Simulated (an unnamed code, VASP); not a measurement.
# AlHO2: VASP beside the unnamed code, part 2 of 2

One calculation is typed for both programs; each brings its own data sets. How far apart do they land? The cell is taken from a series of runs on this material, whose earlier steps may have relaxed, scaled, displaced or heated it; both programs get it as it stands.

VASP 6.6.1 and the unnamed code.

So far: Set-up; the unnamed code: dielectric response, LDA.

## (3) VASP: dielectric response, LDA

Level of this step: LDA; plane waves and PAW (Al, H, O) (VASP).

The same cell, functional (in two slightly different forms) and mesh now go to VASP, with its own data sets.

Lines of VASP's logs that name or quote its potential files are left out.

Contents of INCAR:

```
SYSTEM = AlHO2
PREC = Accurate
ENCUT = 520
EDIFF = 1E-08
NELM = 120
ISMEAR = 0
SIGMA = 0.01
LREAL = .FALSE.
ALGO = Normal
GGA = CA
NBANDS = 24
LORBIT = 11
LWAVE = .FALSE.
LCHARG = .FALSE.
ISIF = 2
LEPSILON = .TRUE.
LASPH = .TRUE.
GGA_COMPAT = .FALSE.
KPAR = 2
```

Contents of POSCAR:

```
AlHO2
1.0
    4.1862470000      0.0000000000      0.0000000000
    0.0000000000      4.7341660000      0.0000000000
    0.0000000000      0.0000000000      2.8627460000
Al H O
2 2 4
Direct
    0.5000000000      0.5000000000      0.5000000000
    0.0000000000      0.0000000000      0.0000000000
    0.5000000000      0.0000000000      0.5000000000
    0.0000000000      0.5000000000      0.0000000000
    0.7390830000      0.1451680000      0.5000000000
    0.2609170000      0.8548320000      0.5000000000
    0.7609170000      0.6451680000      0.0000000000
    0.2390830000      0.3548320000      0.0000000000
```

Contents of KPOINTS:

```
Automatic mesh
0
Gamma
6 6 8
0 0 0
```

The projector-augmented-wave data sets are Al, H and O (LDA family, release 64).

Command:

```
$ mpirun -np 2 vasp_std
```

Numbers of over 12 decimals in the logs are rounded to 6 here.

Output:

```text
[banner, memory and clock lines left out]
running    2 mpi-ranks, on    1 nodes
 distrk:  each k-point on    1 cores,    2 groups
 distr:  one band on    1 cores,    1 groups

 POSCAR found type information on POSCAR AlH O
 POSCAR found :  3 types and       8 ions
 LDA part: xc-table for (Slater(with rela. corr.)+CA(PZ))
 , standard interpolation
 POSCAR, INCAR and KPOINTS ok, starting setup
 FFT: planning ... GRIDC
 FFT: planning ... GRID_SOFT
 FFT: planning ... GRID
 WAVECAR not read
 entering main loop
       N       E                     dE             d eps       ncg     rms          rms(c)
DAV:   1     0.128890553123E+03    0.12889E+03   -0.16763E+04  3888   0.125E+03
DAV:   2    -0.554114666440E+02   -0.18430E+03   -0.17657E+03  5104   0.273E+02
DAV:   3    -0.626071942742E+02   -0.71957E+01   -0.71732E+01  5112   0.537E+01
DAV:   4    -0.626526439555E+02   -0.45450E-01   -0.45445E-01  4240   0.505E+00
DAV:   5    -0.626530600261E+02   -0.41607E-03   -0.41604E-03  5088   0.465E-01    0.134E+01
DAV:   6    -0.578026780530E+02    0.48504E+01   -0.15580E+01  4872   0.257E+01    0.468E+00
DAV:   7    -0.577630918009E+02    0.39586E-01   -0.73330E-01  4352   0.463E+00    0.255E+00
DAV:   8    -0.577159751626E+02    0.47117E-01   -0.63259E-02  4880   0.210E+00    0.612E-01
DAV:   9    -0.577109498467E+02    0.50253E-02   -0.11162E-02  4896   0.662E-01    0.172E-01
DAV:  10    -0.577109841664E+02   -0.34320E-04   -0.53061E-04  4736   0.155E-01    0.483E-02
DAV:  11    -0.577109739487E+02    0.10218E-04   -0.52582E-05  4800   0.539E-02    0.213E-02
DAV:  12    -0.577109737716E+02    0.17711E-06   -0.22183E-06  4640   0.104E-02    0.479E-03
DAV:  13    -0.577109736671E+02    0.10452E-06   -0.66171E-07  4856   0.571E-03    0.842E-04
DAV:  14    -0.577109736676E+02   -0.54456E-09   -0.15532E-08  3648   0.942E-04
   1 F= -.57710974E+02 E0= -.57710974E+02  d E =-.307624E-35
 Linear response reoptimize wavefunctions to high precision
DAV:   1    -0.577109736674E+02    0.21214E-09   -0.45244E-09  3648   0.451E-04
DAV:   2    -0.577109736675E+02   -0.44793E-10   -0.43608E-10  2568   0.145E-04
 Linear response G [H, r] |phi>, progress :
  Direction:   1
       N       E                     dE             d eps       ncg     rms
RMM:   1    -0.140339505001E+03   -0.14034E+03    0.20269E+01  8761   0.896E+01
RMM:   2    -0.114659662267E+03    0.25680E+02   -0.10139E+01  6689   0.206E+01
RMM:   3    -0.114696109814E+03   -0.36448E-01   -0.10154E-01  6983   0.192E+00
RMM:   4    -0.114697070413E+03   -0.96060E-03   -0.15263E-03  7209   0.234E-01
RMM:   5    -0.114697086730E+03   -0.16317E-04   -0.39824E-05  7290   0.317E-02
RMM:   6    -0.114697087263E+03   -0.53325E-06   -0.83333E-06  7453   0.512E-03
RMM:   7    -0.114697087294E+03   -0.30641E-07   -0.74726E-06  7459   0.132E-03
RMM:   8    -0.114697087286E+03    0.77447E-08   -0.69746E-06  6454   0.766E-04
RMM:   9    -0.114697087296E+03   -0.10482E-07   -0.98561E-06  5016   0.698E-04
RMM:  10    -0.114697087315E+03   -0.19056E-07   -0.75234E-06  4749   0.697E-04
RMM:  11    -0.114697087303E+03    0.12767E-07   -0.11427E-05  4718   0.699E-04
 Linear response G [H, r] |phi>, progress :
  Direction:   2
       N       E                     dE             d eps       ncg     rms
RMM:   1    -0.133879975883E+03   -0.13388E+03    0.66393E+01  8799   0.892E+01
RMM:   2    -0.114892618075E+03    0.18987E+02   -0.79135E+00  6527   0.183E+01
RMM:   3    -0.114924469305E+03   -0.31851E-01   -0.79306E-02  6990   0.173E+00
RMM:   4    -0.114925412694E+03   -0.94339E-03   -0.13983E-03  7287   0.215E-01
RMM:   5    -0.114925427901E+03   -0.15207E-04   -0.32694E-05  7406   0.300E-02
RMM:   6    -0.114925428297E+03   -0.39573E-06   -0.54385E-06  7533   0.488E-03
RMM:   7    -0.114925428305E+03   -0.82749E-08   -0.56939E-06  7524   0.131E-03
RMM:   8    -0.114925428294E+03    0.10592E-07   -0.27380E-06  6447   0.784E-04
RMM:   9    -0.114925428303E+03   -0.89544E-08   -0.40915E-06  5057   0.720E-04
RMM:  10    -0.114925428300E+03    0.35944E-08    0.18097E-06  4795   0.719E-04
RMM:  11    -0.114925428319E+03   -0.19221E-07    0.57398E-06  4797   0.722E-04
 Linear response G [H, r] |phi>, progress :
  Direction:   3
       N       E                     dE             d eps       ncg     rms
RMM:   1    -0.123249984269E+03   -0.12325E+03    0.11918E+02  8019   0.862E+01
RMM:   2    -0.115013425926E+03    0.82366E+01   -0.52074E+00  6436   0.148E+01
RMM:   3    -0.115044944734E+03   -0.31519E-01   -0.52976E-02  6915   0.141E+00
RMM:   4    -0.115045609045E+03   -0.66431E-03   -0.89394E-04  7289   0.170E-01
RMM:   5    -0.115045616764E+03   -0.77195E-05   -0.19125E-05  7347   0.239E-02
RMM:   6    -0.115045616845E+03   -0.80943E-07   -0.24488E-06  7509   0.386E-03
RMM:   7    -0.115045616846E+03   -0.12392E-08   -0.21153E-06  7402   0.114E-03
RMM:   8    -0.115045616804E+03    0.42251E-07    0.40709E-07  6258   0.744E-04
RMM:   9    -0.115045616874E+03   -0.69720E-07   -0.27593E-05  4966   0.698E-04
RMM:  10    -0.115045616825E+03    0.49052E-07   -0.31293E-06  4896   0.699E-04
RMM:  11    -0.115045616657E+03    0.16796E-06   -0.14780E-05  4909   0.704E-04
 Linear response to external field (no local field effect), progress :
  Direction:   1
       N       E                     dE             d eps       ncg     rms          rms(c)
RMM:   1    -0.398941529385E+00   -0.39894E+00   -0.11812E+00  7436   0.276E+00
RMM:   2    -0.397328459744E+00    0.16131E-02   -0.67612E-03  6653   0.387E-01
RMM:   3    -0.397412763793E+00   -0.84304E-04   -0.87100E-05  7013   0.400E-02
RMM:   4    -0.397414511217E+00   -0.17474E-05   -0.19076E-06  7233   0.507E-03
RMM:   5    -0.397414548532E+00   -0.37316E-07   -0.64696E-08  6868   0.786E-04
RMM:   6    -0.397414549493E+00   -0.96030E-09   -0.18689E-08  5368   0.143E-04
 change of polarisation eV/A/(eV/A) component  1 :     0.795    -0.011    -0.009
 dielectric tensor                  component  1 :     3.535    -0.036    -0.027
 Linear response to external field (no local field effect), progress :
  Direction:   2
       N       E                     dE             d eps       ncg     rms          rms(c)
RMM:   1    -0.373436315462E+00   -0.37344E+00   -0.10395E+00  7338   0.271E+00
RMM:   2    -0.372822701336E+00    0.61361E-03   -0.59679E-03  6576   0.375E-01
RMM:   3    -0.372887948111E+00   -0.65247E-04   -0.67935E-05  6945   0.381E-02
RMM:   4    -0.372889091208E+00   -0.11431E-05   -0.14497E-06  7233   0.478E-03
RMM:   5    -0.372889114268E+00   -0.23060E-07   -0.47776E-08  6911   0.735E-04
RMM:   6    -0.372889114775E+00   -0.50630E-09   -0.16053E-08  5410   0.134E-04
 change of polarisation eV/A/(eV/A) component  2 :    -0.011     0.746    -0.061
 dielectric tensor                  component  2 :    -0.036     3.379    -0.193
 Linear response to external field (no local field effect), progress :
  Direction:   3
       N       E                     dE             d eps       ncg     rms          rms(c)
RMM:   1    -0.352852435430E+00   -0.35285E+00   -0.92779E-01  7061   0.258E+00
RMM:   2    -0.352408543258E+00    0.44389E-03   -0.59144E-03  6484   0.371E-01
RMM:   3    -0.352479267355E+00   -0.70724E-04   -0.73654E-05  6864   0.384E-02
RMM:   4    -0.352480564914E+00   -0.12976E-05   -0.15607E-06  7026   0.482E-03
RMM:   5    -0.352480589918E+00   -0.25005E-07   -0.41334E-08  6653   0.722E-04
RMM:   6    -0.352480590451E+00   -0.53263E-09   -0.51897E-09  5238   0.128E-04
 change of polarisation eV/A/(eV/A) component  3 :    -0.009    -0.061     0.705
 dielectric tensor                  component  3 :    -0.027    -0.193     3.248
 Linear response to external field, progress :
  Direction:   1
       N       E                     dE             d eps       ncg     rms          rms(c)
RMM:   1    -0.398941529385E+00   -0.39894E+00   -0.11812E+00  7436   0.276E+00
RMM:   2    -0.397328500785E+00    0.16130E-02   -0.67609E-03  6653   0.387E-01    0.108E+00
RMM:   3    -0.388199267032E+00    0.91292E-02   -0.97944E-03  6739   0.542E-01    0.620E-01
RMM:   4    -0.395325743438E+00   -0.71265E-02   -0.37127E-03  6757   0.421E-01    0.171E-01
RMM:   5    -0.401723589328E+00   -0.63978E-02   -0.67151E-04  7205   0.160E-01    0.278E-02
RMM:   6    -0.402101928781E+00   -0.37834E-03   -0.39378E-05  7307   0.346E-02    0.529E-03
RMM:   7    -0.402214601162E+00   -0.11267E-03   -0.27494E-06  7380   0.857E-03    0.274E-03
RMM:   8    -0.402230852666E+00   -0.16252E-04   -0.10136E-07  7426   0.142E-03    0.554E-04
RMM:   9    -0.402232957229E+00   -0.21046E-05    0.39151E-08  7422   0.989E-04    0.204E-04
RMM:  10    -0.402232876612E+00    0.80617E-07   -0.26500E-08  6778   0.273E-04    0.172E-05
RMM:  11    -0.402232788835E+00    0.87777E-07   -0.32690E-08  4391   0.606E-05    0.637E-06
 change of polarisation eV/A/(eV/A) component  1 :     0.758    -0.011    -0.009
 dielectric tensor                  component  1 :     3.418    -0.037    -0.028
 Linear response to external field, progress :
  Direction:   2
       N       E                     dE             d eps       ncg     rms          rms(c)
RMM:   1    -0.373436315462E+00   -0.37344E+00   -0.10395E+00  7338   0.271E+00
RMM:   2    -0.372822652632E+00    0.61366E-03   -0.59677E-03  6575   0.375E-01    0.103E+00
RMM:   3    -0.362702585054E+00    0.10120E-01   -0.12495E-02  6640   0.602E-01    0.585E-01
RMM:   4    -0.368656742334E+00   -0.59542E-02   -0.41000E-03  6701   0.412E-01    0.182E-01
RMM:   5    -0.375401002202E+00   -0.67443E-02   -0.85300E-04  7190   0.175E-01    0.284E-02
RMM:   6    -0.375921274176E+00   -0.52027E-03   -0.50991E-05  7280   0.386E-02    0.722E-03
RMM:   7    -0.375989124768E+00   -0.67851E-04   -0.74886E-06  7360   0.114E-02    0.273E-03
RMM:   8    -0.376017566132E+00   -0.28441E-04    0.17766E-07  7417   0.172E-03    0.689E-04
RMM:   9    -0.376022070683E+00   -0.45046E-05    0.37681E-07  7424   0.117E-03    0.187E-04
RMM:  10    -0.376021816694E+00    0.25399E-06   -0.34888E-08  6710   0.286E-04    0.146E-05
RMM:  11    -0.376021742768E+00    0.73926E-07    0.11718E-07  3963   0.556E-05    0.577E-06
 change of polarisation eV/A/(eV/A) component  2 :    -0.012     0.707    -0.060
 dielectric tensor                  component  2 :    -0.037     3.256    -0.191
 Linear response to external field, progress :
  Direction:   3
       N       E                     dE             d eps       ncg     rms          rms(c)
RMM:   1    -0.352852435430E+00   -0.35285E+00   -0.92779E-01  7061   0.258E+00
RMM:   2    -0.352408540360E+00    0.44390E-03   -0.59144E-03  6485   0.371E-01    0.952E-01
RMM:   3    -0.341714088737E+00    0.10694E-01   -0.64340E-03  6318   0.461E-01    0.555E-01
RMM:   4    -0.352488378723E+00   -0.10774E-01   -0.10669E-02  6450   0.602E-01    0.528E-02
RMM:   5    -0.353626101283E+00   -0.11377E-02   -0.19104E-04  7026   0.941E-02    0.850E-03
RMM:   6    -0.353805031719E+00   -0.17893E-03   -0.14913E-06  7181   0.820E-03    0.345E-03
RMM:   7    -0.353853683075E+00   -0.48651E-04   -0.14505E-07  7026   0.264E-03    0.275E-04
RMM:   8    -0.353859867091E+00   -0.61840E-05   -0.60245E-09  7228   0.323E-04    0.124E-04
RMM:   9    -0.353859404767E+00    0.46232E-06   -0.49618E-09  5989   0.102E-04    0.716E-06
 change of polarisation eV/A/(eV/A) component  3 :    -0.009    -0.060     0.664
 dielectric tensor                  component  3 :    -0.027    -0.191     3.116
 Born effective charges drift removed
```

OUTCAR, selected parts (step 3):

```text
ion  position               nearest neighbor table
   1  0.500  0.500  0.500-   7 1.93   8 1.93   7 1.93   8 1.93   5 1.96   6 1.96
   2  0.000  0.000  0.000-   5 1.93   6 1.93   5 1.93   6 1.93   7 1.96   8 1.96
   3  0.500  0.000  0.500-   5 1.21   6 1.21
   4  0.000  0.500  0.000-   7 1.21   8 1.21
   5  0.739  0.145  0.500-   3 1.21   2 1.93   2 1.93   1 1.96
   6  0.261  0.855  0.500-   3 1.21   2 1.93   2 1.93   1 1.96
   7  0.761  0.645  0.000-   4 1.21   1 1.93   1 1.93   2 1.96
   8  0.239  0.355  0.000-   4 1.21   1 1.93   1 1.93   2 1.96

  LATTYP: Found a simple orthorhombic cell.
 ALAT       =     2.8627460000
 B/A-ratio  =     1.4623186968
 C/A-ratio  =     1.6537149995

 Subroutine GETGRP returns: Found  8 space group operations
 (whereof  4 operations were pure point group operations)

The static configuration has the point symmetry C_2h.
 The point group associated with its full space group is D_2h.

 Found     80 irreducible k-points:

   k-points           NKPTS =     80   k-points in BZ     NKDIM =     80   number of bands    NBANDS=     24

   dimension x,y,z NGX =    32 NGY =   36 NGZ =   24
   dimension x,y,z NGXF=    64 NGYF=   72 NGZF=   48

   ENCUT  =  520.0 eV  38.22 Ry    6.18 a.u.   7.78  8.80  5.32*2*pi/ulx,y,z

   NELECT =      32.0000    total number of electrons

 k-points in reciprocal lattice and weights: Automatic mesh
   0.00000000  0.00000000  0.00000000       0.003
   0.16666667  0.00000000  0.00000000       0.007
   0.33333333  0.00000000  0.00000000       0.007
   0.50000000  0.00000000  0.00000000       0.003
   0.00000000  0.16666667  0.00000000       0.007
   0.16666667  0.16666667  0.00000000       0.014
   0.33333333  0.16666667  0.00000000       0.014
   0.50000000  0.16666667  0.00000000       0.007
   0.00000000  0.33333333  0.00000000       0.007
[...]
0.33333333  0.50000000  0.50000000       0.007
   0.50000000  0.50000000  0.50000000       0.003

 average (electrostatic) potential at core
       1 -71.0863       2 -71.0863       3 -30.9811       4 -30.9811       5 -69.6482
       6 -69.6482       7 -69.6482       8 -69.6482

  Total       -3.3855919     -3.5871624     -3.6915179      0.0000000      0.0000000      0.0000000
  in kB      -95.6079573   -101.3002385   -104.2472045      0.0000000      0.0000000      0.0000000
  external PRESSURE =    -100.3851334 kB  Pullay stress =       0.0000000 kB

  energy-cutoff  :      520.00
  volume of cell :       56.74
      direct lattice vectors                 reciprocal lattice vectors
     4.186247000  0.000000000  0.000000000     0.238877448  0.000000000  0.000000000
     0.000000000  4.734166000  0.000000000     0.000000000  0.211230447  0.000000000
     0.000000000  0.000000000  2.862746000     0.000000000  0.000000000  0.349314958

 POSITION                                       TOTAL-FORCE (eV/Angst)
 -----------------------------------------------------------------------------------
      2.09312      2.36708      1.43137         0.000000      0.000000      0.000000
      0.00000      0.00000      0.00000         0.000000      0.000000      0.000000
      2.09312      0.00000      1.43137         0.000000      0.000000      0.000000
      0.00000      2.36708      0.00000         0.000000      0.000000      0.000000
      3.09398      0.68725      1.43137         0.123981      0.038293      0.000000
      1.09226      4.04692      1.43137        -0.123981     -0.038293      0.000000
      3.18539      3.05433      0.00000        -0.123981      0.038293      0.000000
      1.00086      1.67983      0.00000         0.123981     -0.038293      0.000000
 -----------------------------------------------------------------------------------
    total drift:                                0.000000      0.000000      0.000000

 MACROSCOPIC STATIC DIELECTRIC TENSOR (including local field effects in DFT)
 ------------------------------------------------------
           3.417564     0.000000     0.000000
          -0.000000     3.255763     0.000000
           0.000000     0.000000     3.116264
 ------------------------------------------------------

 PIEZOELECTRIC TENSOR (including local field effects)  for field in x, y, z        (C/m^2)
          XX          YY          ZZ          XY          YZ          ZX
  --------------------------------------------------------------------------------
  x     0.00000     0.00000     0.00000     0.00000     0.00000     0.00000
  y     0.00000     0.00000     0.00000     0.00000     0.00000     0.00000
  z     0.00000     0.00000     0.00000     0.00000     0.00000     0.00000

 BORN EFFECTIVE CHARGES (including local field effects) (in |e|, cummulative output)
 ---------------------------------------------------------------------------------
 ion    1
    1     2.92377     0.11343     0.00000
    2    -0.16629     2.98941     0.00000
    3     0.00000     0.00000     3.01796
 ion    2
    1     2.92377    -0.11343     0.00000
    2     0.16629     2.98941     0.00000
    3     0.00000     0.00000     3.01796
 ion    3
    1     1.70779     0.88603     0.00000
    2     0.85234     0.94902     0.00000
    3     0.00000     0.00000     0.31628
 ion    4
    1     1.70779    -0.88603     0.00000
    2    -0.85234     0.94902     0.00000
    3     0.00000     0.00000     0.31628
 ion    5
    1    -2.31578    -0.08655     0.00000
    2    -0.13796    -1.96922     0.00000
    3     0.00000     0.00000    -1.66712
 ion    6
    1    -2.31578    -0.08655     0.00000
    2    -0.13796    -1.96922     0.00000
    3     0.00000     0.00000    -1.66712
 ion    7
    1    -2.31578     0.08655     0.00000
    2     0.13796    -1.96922     0.00000
    3     0.00000     0.00000    -1.66712
 ion    8
    1    -2.31578     0.08655     0.00000
    2     0.13796    -1.96922     0.00000
    3     0.00000     0.00000    -1.66712
```

The gap is read on the k-mesh alone, so it is an upper bound where the band edges lie off the mesh. Energies printed during the response cycles are not total energies of the cell.

## (4) Side by side

Known differences besides the potentials themselves: the two LDA forms differ slightly; fixed occupations in the unnamed code, narrow Gaussian smearing in VASP; VASP's response is taken on the typed mesh, the unnamed code refines its own for the field response alone; the cutoff is 420 eV in the unnamed code and 520 eV in VASP; VASP's log shows a relativistic correction to its local exchange, the unnamed code's none. Total energies have different zeros and are not compared.

Both answers:

```tsv
quantity	unnamed code	VASP	difference
ε∞ xx	3.43	3.42	+0.46 %
ε∞ yy	3.27	3.26	+0.44 %
ε∞ zz	3.13	3.12	+0.42 %
```

## (5) Results

```json
{
  "difference in ε∞ xx (dielectric response, LDA)": "0.46 %"
}
```

The difference in ε∞ xx is 0.46 % (dielectric response, LDA), within the 5 % picked in this series as the mark of a large difference. How closely two codes agree says nothing of how well the functional describes the real material.

[Lines on the potential files, build, host, timing and source positions are cut from VASP's logs without a mark.]

[Logs are printed without paths, hosts, clocks, repeated set-up lines and the standing remarks that a program may print on its own settings, such as how far it seeks lower states.]

[Hosts, paths, dates, database ids (printed as entryN), source tags and the programs' standing remarks are cut or masked in the printed files.]

[VASP runs that did not converge can be left out without a line of their own.]
